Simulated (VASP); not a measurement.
# Rb16HPt8C16 (a cell with a defect) in VASP: single point with LDA

Aim: the single point of Rb16HPt8C16 (a cell with a defect) with LDA.

All numbers are computed with VASP 6.6.1; they aren't measurements. Logs are shortened: lines on timing, memory, paths and dates and some standing lists are left out, and cuts for length are marked.

## Step 1: The cell of the first run

The cell holds a defect, 41 atoms: a = 10.428 Å, b = 10.428 Å, c = 10.328 Å, α = 90.00°, β = 90.00°, γ = 120.00°.

## Step 2: Single point, LDA

Input file INCAR:

```
ALGO = Normal
EDIFF = 1E-6
ENCUT = 520
GGA = CA
ISIF = 2
ISMEAR = -1
LASPH = True
LCHARG = False
LREAL = Auto
LWAVE = False
NBANDS = 170
NELECT = 288.0
NELM = 100
PREC = Accurate
SIGMA = 0.01
```

Input file KPOINTS:

```
k-points
0
Gamma
  1 1 1
```

Input file POSCAR:

```
Rb16HPt8C16
1.0
   10.4278918795      0.0000000557      0.0000000000
   -5.2139459880      9.0308192477      0.0000000000
    0.0000000000      0.0000000000     10.3275787376
Rb Pt C H
16 8 16 1
Direct
    0.1633233090      0.3269581650      0.1299723741
    0.3363134716      0.1545475240      0.3623075843
    0.1489998706      0.3120293745      0.6262811556
    0.3290662723      0.1542183945      0.8618349175
    0.1665525001      0.8329922542      0.1354502906
    0.3363585734      0.6640893582      0.3625057654
    0.1749076267      0.8250177896      0.6280573930
    0.3247519587      0.6744281199      0.8855165334
    0.6730566797      0.3260467737      0.1403596627
    0.8388412719      0.1610970330      0.3614784934
    0.6733740253      0.3271040329      0.6310557382
    0.8336350857      0.1659733350      0.8704082101
    0.6732477443      0.8364155910      0.1300633500
    0.8451914494      0.6629730492      0.3622588298
    0.6870790178      0.8506696412      0.6264235364
    0.8454715868      0.6710370980      0.8618751452
   -0.0001432878      0.0005125702     -0.0062322259
    0.0094730333     -0.0105027449      0.4935951205
   -0.0016463178      0.4988043462      0.0010897239
    0.0053626964      0.4923910204      0.5006111989
    0.5006782143      0.0003976582      0.0011699563
    0.5076809319     -0.0044377888      0.5006949947
    0.5053008663      0.4944940008     -0.0135811248
    0.5081146359      0.4916887136      0.4942276139
    0.0040674733     -0.0048409854      0.3039396816
    0.0025445546     -0.0023118262      0.1836432572
    0.0018315037     -0.0020534329      0.8035931290
    0.0096348149     -0.0102026668      0.6840231623
    0.0059356338      0.4937202296      0.3108708647
    0.0037835447      0.4983603945      0.1907227921
   -0.0017755701      0.4954576889      0.8109222080
    0.0019411166      0.4942920829      0.6906571966
    0.5063206519     -0.0056587532      0.3109681059
    0.5011743979     -0.0044503918      0.1908107925
    0.5042924199      0.0011150032      0.8110226385
    0.5054930167     -0.0015136708      0.6907320155
    0.5092877962      0.4905300773      0.3041400411
    0.5012284789      0.4984930412      0.1819110371
    0.4897235652      0.5098148594      0.8035844420
    0.4642013968      0.5350117965      0.6853381186
    0.4031454016      0.5954092633      0.6677832492
```

Potentials or basis: VASP PAW LDA potentials, release 64 (Rb_sv, Pt, C, H).

Launch:

```console
> cat potpaw_LDA.64/Rb_sv/POTCAR potpaw_LDA.64/Pt/POTCAR potpaw_LDA.64/C/POTCAR potpaw_LDA.64/H/POTCAR > POTCAR
> mpirun -np 1 vasp_gam > vasp.out
```

OUTCAR:

```text
EDIFF = 1E-6
   ENCUT = 520
   GGA = CA
   ISIF = 2
   ISMEAR = -1
   LASPH = True
   LREAL = Auto
   NELECT = 288.0
   NELM = 100
   PREC = Accurate

 ion  position               nearest neighbor table
   1  0.163  0.327  0.130-  26 3.03  30 3.05  38 3.10  17 3.27  19 3.32  23 3.43  29 3.47  25 3.49
                            37 3.61  10 3.78   6 3.88   2 3.94  12 4.01   8 4.03   4 4.12   9 5.11
   2  0.336  0.155  0.362-  33 3.03  25 3.06  37 3.09  18 3.25  22 3.31  24 3.34  34 3.42  26 3.54
                            38 3.62   5 3.73   9 3.81   1 3.94   7 4.05  11 4.12   3 4.14   6 5.11
   3  0.149  0.312  0.626-  41 2.85  28 2.98  40 2.99  32 3.05  20 3.21  18 3.23  27 3.38  24 3.52
                            31 3.57  39 3.59  12 3.81   4 3.90  10 3.91   2 4.14   6 4.19   8 4.23
   4  0.329  0.154  0.862-  35 3.01  27 3.02  39 3.27  17 3.27  21 3.27  23 3.33  28 3.42  36 3.48
                             7 3.83   3 3.90  11 3.92  40 3.93   5 4.05   1 4.12   9 4.23   8 4.99
   5  0.167  0.833  0.135-  26 3.01  30 3.08  34 3.08  21 3.32  19 3.32  17 3.35  25 3.41  29 3.56
                            33 3.56  14 3.73   2 3.73   8 3.85   6 3.85  16 4.05   4 4.05   7 5.09
   6  0.336  0.664  0.363-  33 3.03  29 3.03  37 3.19  20 3.31  22 3.32  24 3.39  34 3.48  30 3.49
                            38 3.52   5 3.85  13 3.88   1 3.88   7 4.00  15 4.18   3 4.19   8 4.93
   7  0.175  0.825  0.628-  28 3.04  36 3.06  32 3.06  20 3.28  22 3.28  18 3.29  35 3.53  31 3.53
                            27 3.61   8 3.80   4 3.83  16 3.83   6 4.00   2 4.05  14 4.05   5 5.09
   8  0.325  0.674  0.886-  41 2.66  31 3.05  35 3.05  39 3.09  21 3.18  19 3.18  40 3.26  23 3.42
                            32 3.55  36 3.56   7 3.80   5 3.85   1 4.03  13 4.04  15 4.23   3 4.23
   9  0.673  0.326  0.140-  34 3.03  30 3.03  38 3.14  19 3.27  21 3.27  37 3.41  23 3.43  33 3.48
                            29 3.48  10 3.76   2 3.81  14 3.81  12 4.02   4 4.23  16 4.24  11 5.07
  10  0.839  0.161  0.361-  33 3.05  29 3.05  25 3.05  22 3.32  20 3.32  18 3.38  26 3.48  30 3.52
                            34 3.52   9 3.76   1 3.78  13 3.78   3 3.91  15 3.92  11 4.09  12 5.07
  11  0.673  0.327  0.631-  32 3.03  36 3.03  22 3.28  20 3.29  24 3.30  31 3.47  35 3.48  39 3.76
                            40 3.81  12 3.81  16 3.92   4 3.92  10 4.09  14 4.11   2 4.12   3 5.04
[... 52 lines left out ...]
  38  0.501  0.498  0.182-  37 1.27  23 2.02   1 3.10  13 3.10   9 3.14   6 3.52  14 3.62   2 3.62

  39  0.490  0.510  0.804-  40 1.30  23 1.91   8 3.09   4 3.27  16 3.27  15 3.59   3 3.59  11 3.76

  40  0.464  0.535  0.685-  41 1.11  39 1.30  24 2.13   3 2.99  15 2.99   8 3.26  11 3.81   4 3.93

  41  0.403  0.595  0.668-  40 1.11   8 2.66   3 2.85  15 2.86

  LATTYP: Found a hexagonal cell.
 ALAT       =    10.4278918795
 C/A-ratio  =     0.9903803048

  Lattice vectors:

 A1 = (  10.4278918795,   0.0000000557,   0.0000000000)
 A2 = (  -5.2139459880,   9.0308192477,   0.0000000000)
 A3 = (   0.0000000000,   0.0000000000,  10.3275787376)

Analysis of symmetry for initial positions (statically):
=====================================================================
 Subroutine PRICEL returns:
 Original cell was already a primitive cell.

 Routine SETGRP: Setting up the symmetry group for a
 hexagonal supercell.

 Subroutine GETGRP returns: Found  1 space group operations
 (whereof  1 operations were pure point group operations)
 out of a pool of 24 trial point group operations.

The static configuration has the point symmetry C_1 .

Analysis of symmetry for dynamics (positions and initial velocities):
=====================================================================
 Subroutine PRICEL returns:
 Original cell was already a primitive cell.

 Routine SETGRP: Setting up the symmetry group for a
 hexagonal supercell.

 Subroutine GETGRP returns: Found  1 space group operations
 (whereof  1 operations were pure point group operations)
 out of a pool of 24 trial point group operations.

The dynamic configuration has the point symmetry C_1 .

 Subroutine INISYM returns: Found  1 space group operations
 (whereof  1 operations are pure point group operations),
 and found     1 'primitive' translations

----------------------------------------------------------------------------------------

                                     Primitive cell

  volume of cell :     972.5729

  direct lattice vectors                    reciprocal lattice vectors
    10.427891880  0.000000056  0.000000000     0.095896660  0.055365963  0.000000000
    -5.213945988  9.030819248  0.000000000    -0.000000001  0.110731925  0.000000000
     0.000000000  0.000000000 10.327578738     0.000000000  0.000000000  0.096828117

  length of vectors
    10.427891880 10.427891879 10.327578738     0.110731925  0.110731925  0.096828117

  position of ions in fractional coordinates (direct lattice)
     0.163323309  0.326958165  0.129972374
     0.336313472  0.154547524  0.362307584
     0.148999871  0.312029374  0.626281156
     0.329066272  0.154218394  0.861834917
     0.166552500  0.832992254  0.135450291
     0.336358573  0.664089358  0.362505765
[... 33 lines left out ...]
     0.464201397  0.535011797  0.685338119
     0.403145402  0.595409263  0.667783249

  ion indices of the primitive-cell ions
   primitive index   ion index
                 1           1
                 2           2
                 3           3
                 4           4
                 5           5
                 6           6
[... 33 lines left out ...]
                40          40
                41          41

----------------------------------------------------------------------------------------

 KPOINTS: k-points

Automatic generation of k-mesh.
 Grid dimensions read from file:
 generate k-points for:    1    1    1

 Generating k-lattice:

  Cartesian coordinates                     Fractional coordinates (reciprocal lattice)
     0.095896660  0.055365963  0.000000000     1.000000000  0.000000000  0.000000000
    -0.000000001  0.110731925  0.000000000     0.000000000  1.000000000  0.000000000
     0.000000000  0.000000000  0.096828117     0.000000000  0.000000000  1.000000000

  Length of vectors
     0.110731925  0.110731925  0.096828117

  Shift w.r.t. Gamma in fractional coordinates (k-lattice)
     0.000000000  0.000000000  0.000000000

 Subroutine IBZKPT returns following result:
 ===========================================

 Found      1 irreducible k-points:

 Following reciprocal coordinates:
            Coordinates               Weight
  0.000000  0.000000  0.000000      1.000000
   k-points           NKPTS =      1   k-points in BZ     NKDIM =      1   number of bands    NBANDS=    170
   number of dos      NEDOS =    301   number of ions     NIONS =     41
   total plane-waves  NPLWV = 512000
   dimension x,y,z NGX =    80 NGY =   80 NGZ =   80
   dimension x,y,z NGXF=   160 NGYF=  160 NGZF=  160
   ions per type =              16   8  16   1
   NGX,Y,Z   is equivalent  to a cutoff of  12.75, 12.75, 12.88 a.u.
   NGXF,Y,Z  is equivalent  to a cutoff of  25.51, 25.51, 25.76 a.u.
 SYSTEM =  unknown system
   PREC   = accura    normal or accurate (medium, high low for compatibility)
   ISTART =      0    job   : 0-new  1-cont  2-samecut
   ICHARG =      2    charge: 1-file 2-atom 10-const
   ISPIN  =      1    spin polarized calculation?
   LNONCOLLINEAR =      F non collinear calculations
   LSORBIT =      F    spin-orbit coupling
   LASPH  =      T    aspherical Exc in radial PAW
   ENCUT  =  520.0 eV  38.22 Ry    6.18 a.u.  19.39 19.39 19.20*2*pi/ulx,y,z
   NELM   =    100;   NELMIN=  2; NELMDL= -5     # of ELM steps
   EDIFF  = 0.1E-05   stopping-criterion for ELM
   LREAL  =      T    real-space projection
   EDIFFG = 0.1E-04   stopping-criterion for IOM
   NSW    =      0    number of steps for IOM
   IBRION =     -1    ionic relax: 0-MD 1-quasi-New 2-CG
   NFREE  =      0    steps in history (QN), initial steepest desc. (CG)
   ISIF   =      2    stress and relaxation
   ISYM   =      2    0-nonsym 1-usesym 2-fastsym
   POTIM  = 0.5000    time-step for ionic-motion
   TEBEG  =    0.0;   TEEND  =   0.0 temperature during run
   PSTRESS=    0.0 pullay stress
   NELECT =     288.0000    total number of electrons
   NUPDOWN=      -1.0000    fix difference up-down
   EMIN   =  10.00;   EMAX   =-10.00  energy-range for DOS
   EFERMI =   0.00;   METHOD = LEGACY
   ISMEAR =    -1;   SIGMA  =   0.01  broadening in eV -4-tet -1-fermi 0-gaus
   EFERMI_NEDOS =   21; number of points for ismear=-14 and -15
   IALGO  =     38    algorithm
   IMIX   =      4    mixing-type and parameters
     AMIX     =   0.40;   BMIX     =  1.00
     AMIX_MAG =   1.60;   BMIX_MAG =  1.00
  volume/ion in A,a.u.               =      23.72       160.08
  Fermi-wavevector in a.u.,A,eV,Ry     =   1.091185  2.062040 16.200240  1.190684
  Thomas-Fermi vector in A             =   2.227425
   LORBIT       =      0    0 simple, 1 ext, 2 COOP (PROOUT), +10 PAW based schemes
   GGA     = CA    functional components
   LHFCALC =     F    Hartree Fock is set to
   AEXX    =    0.0000 exact exchange contribution
   IVDW    =     0    specifies the selected vdW correction
   LEPSILON=     F    determine dielectric tensor
   LRPA    =     F    only Hartree local field effects (RPA)
 non-spin polarized calculation
  energy-cutoff  :      520.00
  volume of cell :      972.57
 maximum number of plane-waves:     13097
 NGX is ok and might be reduce to    80
   NGX = 39   NGY = 39   NGZ = 39

 number of electron     288.0000009 magnetization

 Free energy of the ion-electron system (eV)
  ---------------------------------------------------
  ext. energy  EPLUGINS =         0.00000000
  ---------------------------------------------------
  free energy    TOTEN  =      -241.10031032 eV

  energy without entropy =     -241.10031032  energy(sigma->0) =     -241.10031032

 E-fermi :   2.2491     XC(G=0):  -8.9457

 val. band max:        2.0401272455   @ k =   0.0000   0.0000   0.0000
 cond. band min:       2.4531712958   @ k =   0.0000   0.0000   0.0000
 fundamental gap:      0.4130440503
 Fermi energy:         2.2491484051

 k-point     1 :       0.0000    0.0000    0.0000
  band No.  band energies     occupation
      1     -24.9683      2.00000
      2     -24.8918      2.00000
      3     -24.8730      2.00000
      4     -24.8610      2.00000
      5     -24.8602      2.00000
      6     -24.8480      2.00000
[... 148 lines left out ...]
    155       4.3318      0.00000
    156       4.4104      0.00000
 [bands above 156 left out]

------------------------ aborting loop because EDIFF is reached ----------------------------------------

  FORCE on cell =-STRESS in cart. coord.  units (eV):
  Direction    XX          YY          ZZ          XY          YZ          ZX
  --------------------------------------------------------------------------------------
  -------------------------------------------------------------------------------------
  Total       -4.0965270     -3.5945298     12.8283507      0.4146656      0.1782589     -0.3030221
  in kB       -6.7484529     -5.9214831     21.1329060      0.6831033      0.2936564     -0.4991864
  external PRESSURE =       2.8209900 kB  Pullay stress =       0.0000000 kB

 VOLUME and BASIS-vectors are now :
 -----------------------------------------------------------------------------
  energy-cutoff  :      520.00
  volume of cell :      972.57
      direct lattice vectors                 reciprocal lattice vectors
    10.427891880  0.000000056  0.000000000     0.095896660  0.055365963  0.000000000
    -5.213945988  9.030819248  0.000000000    -0.000000001  0.110731925  0.000000000
     0.000000000  0.000000000 10.327578738     0.000000000  0.000000000  0.096828117

 POSITION                                       TOTAL-FORCE (eV/Angst)
 -----------------------------------------------------------------------------------
     -0.00162      2.95270      1.34230         0.006277      0.004372      0.002349
      2.70124      1.39569      3.74176        -0.000248      0.004860     -0.004357
     -0.07315      2.81788      6.46797         0.005683      0.000946      0.001715
      2.62738      1.39272      8.90067        -0.000730      0.008099     -0.003476
     -2.60639      7.52260      1.39887         0.001490     -0.000883      0.003687
      0.04498      5.99727      3.74381         0.006278     -0.004311     -0.003553
[... 33 lines left out ...]
      2.05112      4.83159      7.07788         0.004931      0.000536     -0.006168
      1.09952      5.37703      6.89658        -0.032044      0.018444     -0.014269
 -----------------------------------------------------------------------------------
    total drift:                               -0.017082      0.011578      0.011607

  FREE ENERGIE OF THE ION-ELECTRON SYSTEM (eV)
  ---------------------------------------------------
  free  energy   TOTEN  =      -241.1003103196 eV

  energy  without entropy=     -241.1003103184  energy(sigma->0) =     -241.10031032
```

Wall time 13 min (1 thread of AMD EPYC, shared host); peak memory 0.68 GiB.

Results:

* Free energy: -241.1003 eV
* Largest force: 0.053 eV/Å

Forces on the atoms (eV/Å):
```
Rb   0.006  0.004  0.002
Rb   0.000  0.005 -0.004
Rb   0.006  0.001  0.002
Rb  -0.001  0.008 -0.003
Rb   0.001 -0.001  0.004
Rb   0.006 -0.004 -0.004
Rb   0.000 -0.001  0.002
Rb   0.007 -0.005 -0.001
Rb  -0.006  0.004  0.004
Rb   0.002 -0.001 -0.003
Rb  -0.006  0.004  0.003
Rb   0.001  0.000 -0.004
Rb  -0.002 -0.007  0.002
Rb  -0.004 -0.003 -0.004
Rb   0.002 -0.007  0.002
Rb  -0.007 -0.004 -0.004
Pt  -0.002  0.001 -0.002
Pt   0.004 -0.004 -0.001
Pt  -0.003  0.003 -0.001
Pt  -0.001 -0.004  0.001
Pt  -0.009  0.004 -0.002
Pt   0.004  0.002 -0.001
Pt   0.006 -0.005  0.033
Pt   0.009 -0.007  0.052
C   -0.002  0.003  0.017
C    0.002 -0.004 -0.007
C   -0.004  0.003  0.006
C    0.012 -0.009 -0.012
C    0.003 -0.006  0.016
C   -0.004  0.006 -0.014
C    0.002  0.006  0.015
C   -0.001  0.001 -0.010
C    0.005  0.000  0.015
C   -0.004  0.002 -0.011
C   -0.003 -0.001  0.015
C    0.001 -0.002 -0.014
C   -0.001 -0.001 -0.010
C    0.000  0.001 -0.030
C    0.007 -0.003 -0.031
C    0.005  0.001 -0.006
H   -0.032  0.018 -0.014
```

Caveat: the k points lie up to 0.70 Å⁻¹ apart; the cell carries a net charge on a neutralising background, which shifts energy and pressure; the cell is charged against a uniform background, so pressure and absolute levels hang on convention; spin-orbit coupling is left out, which moves the levels of the heavy elements.
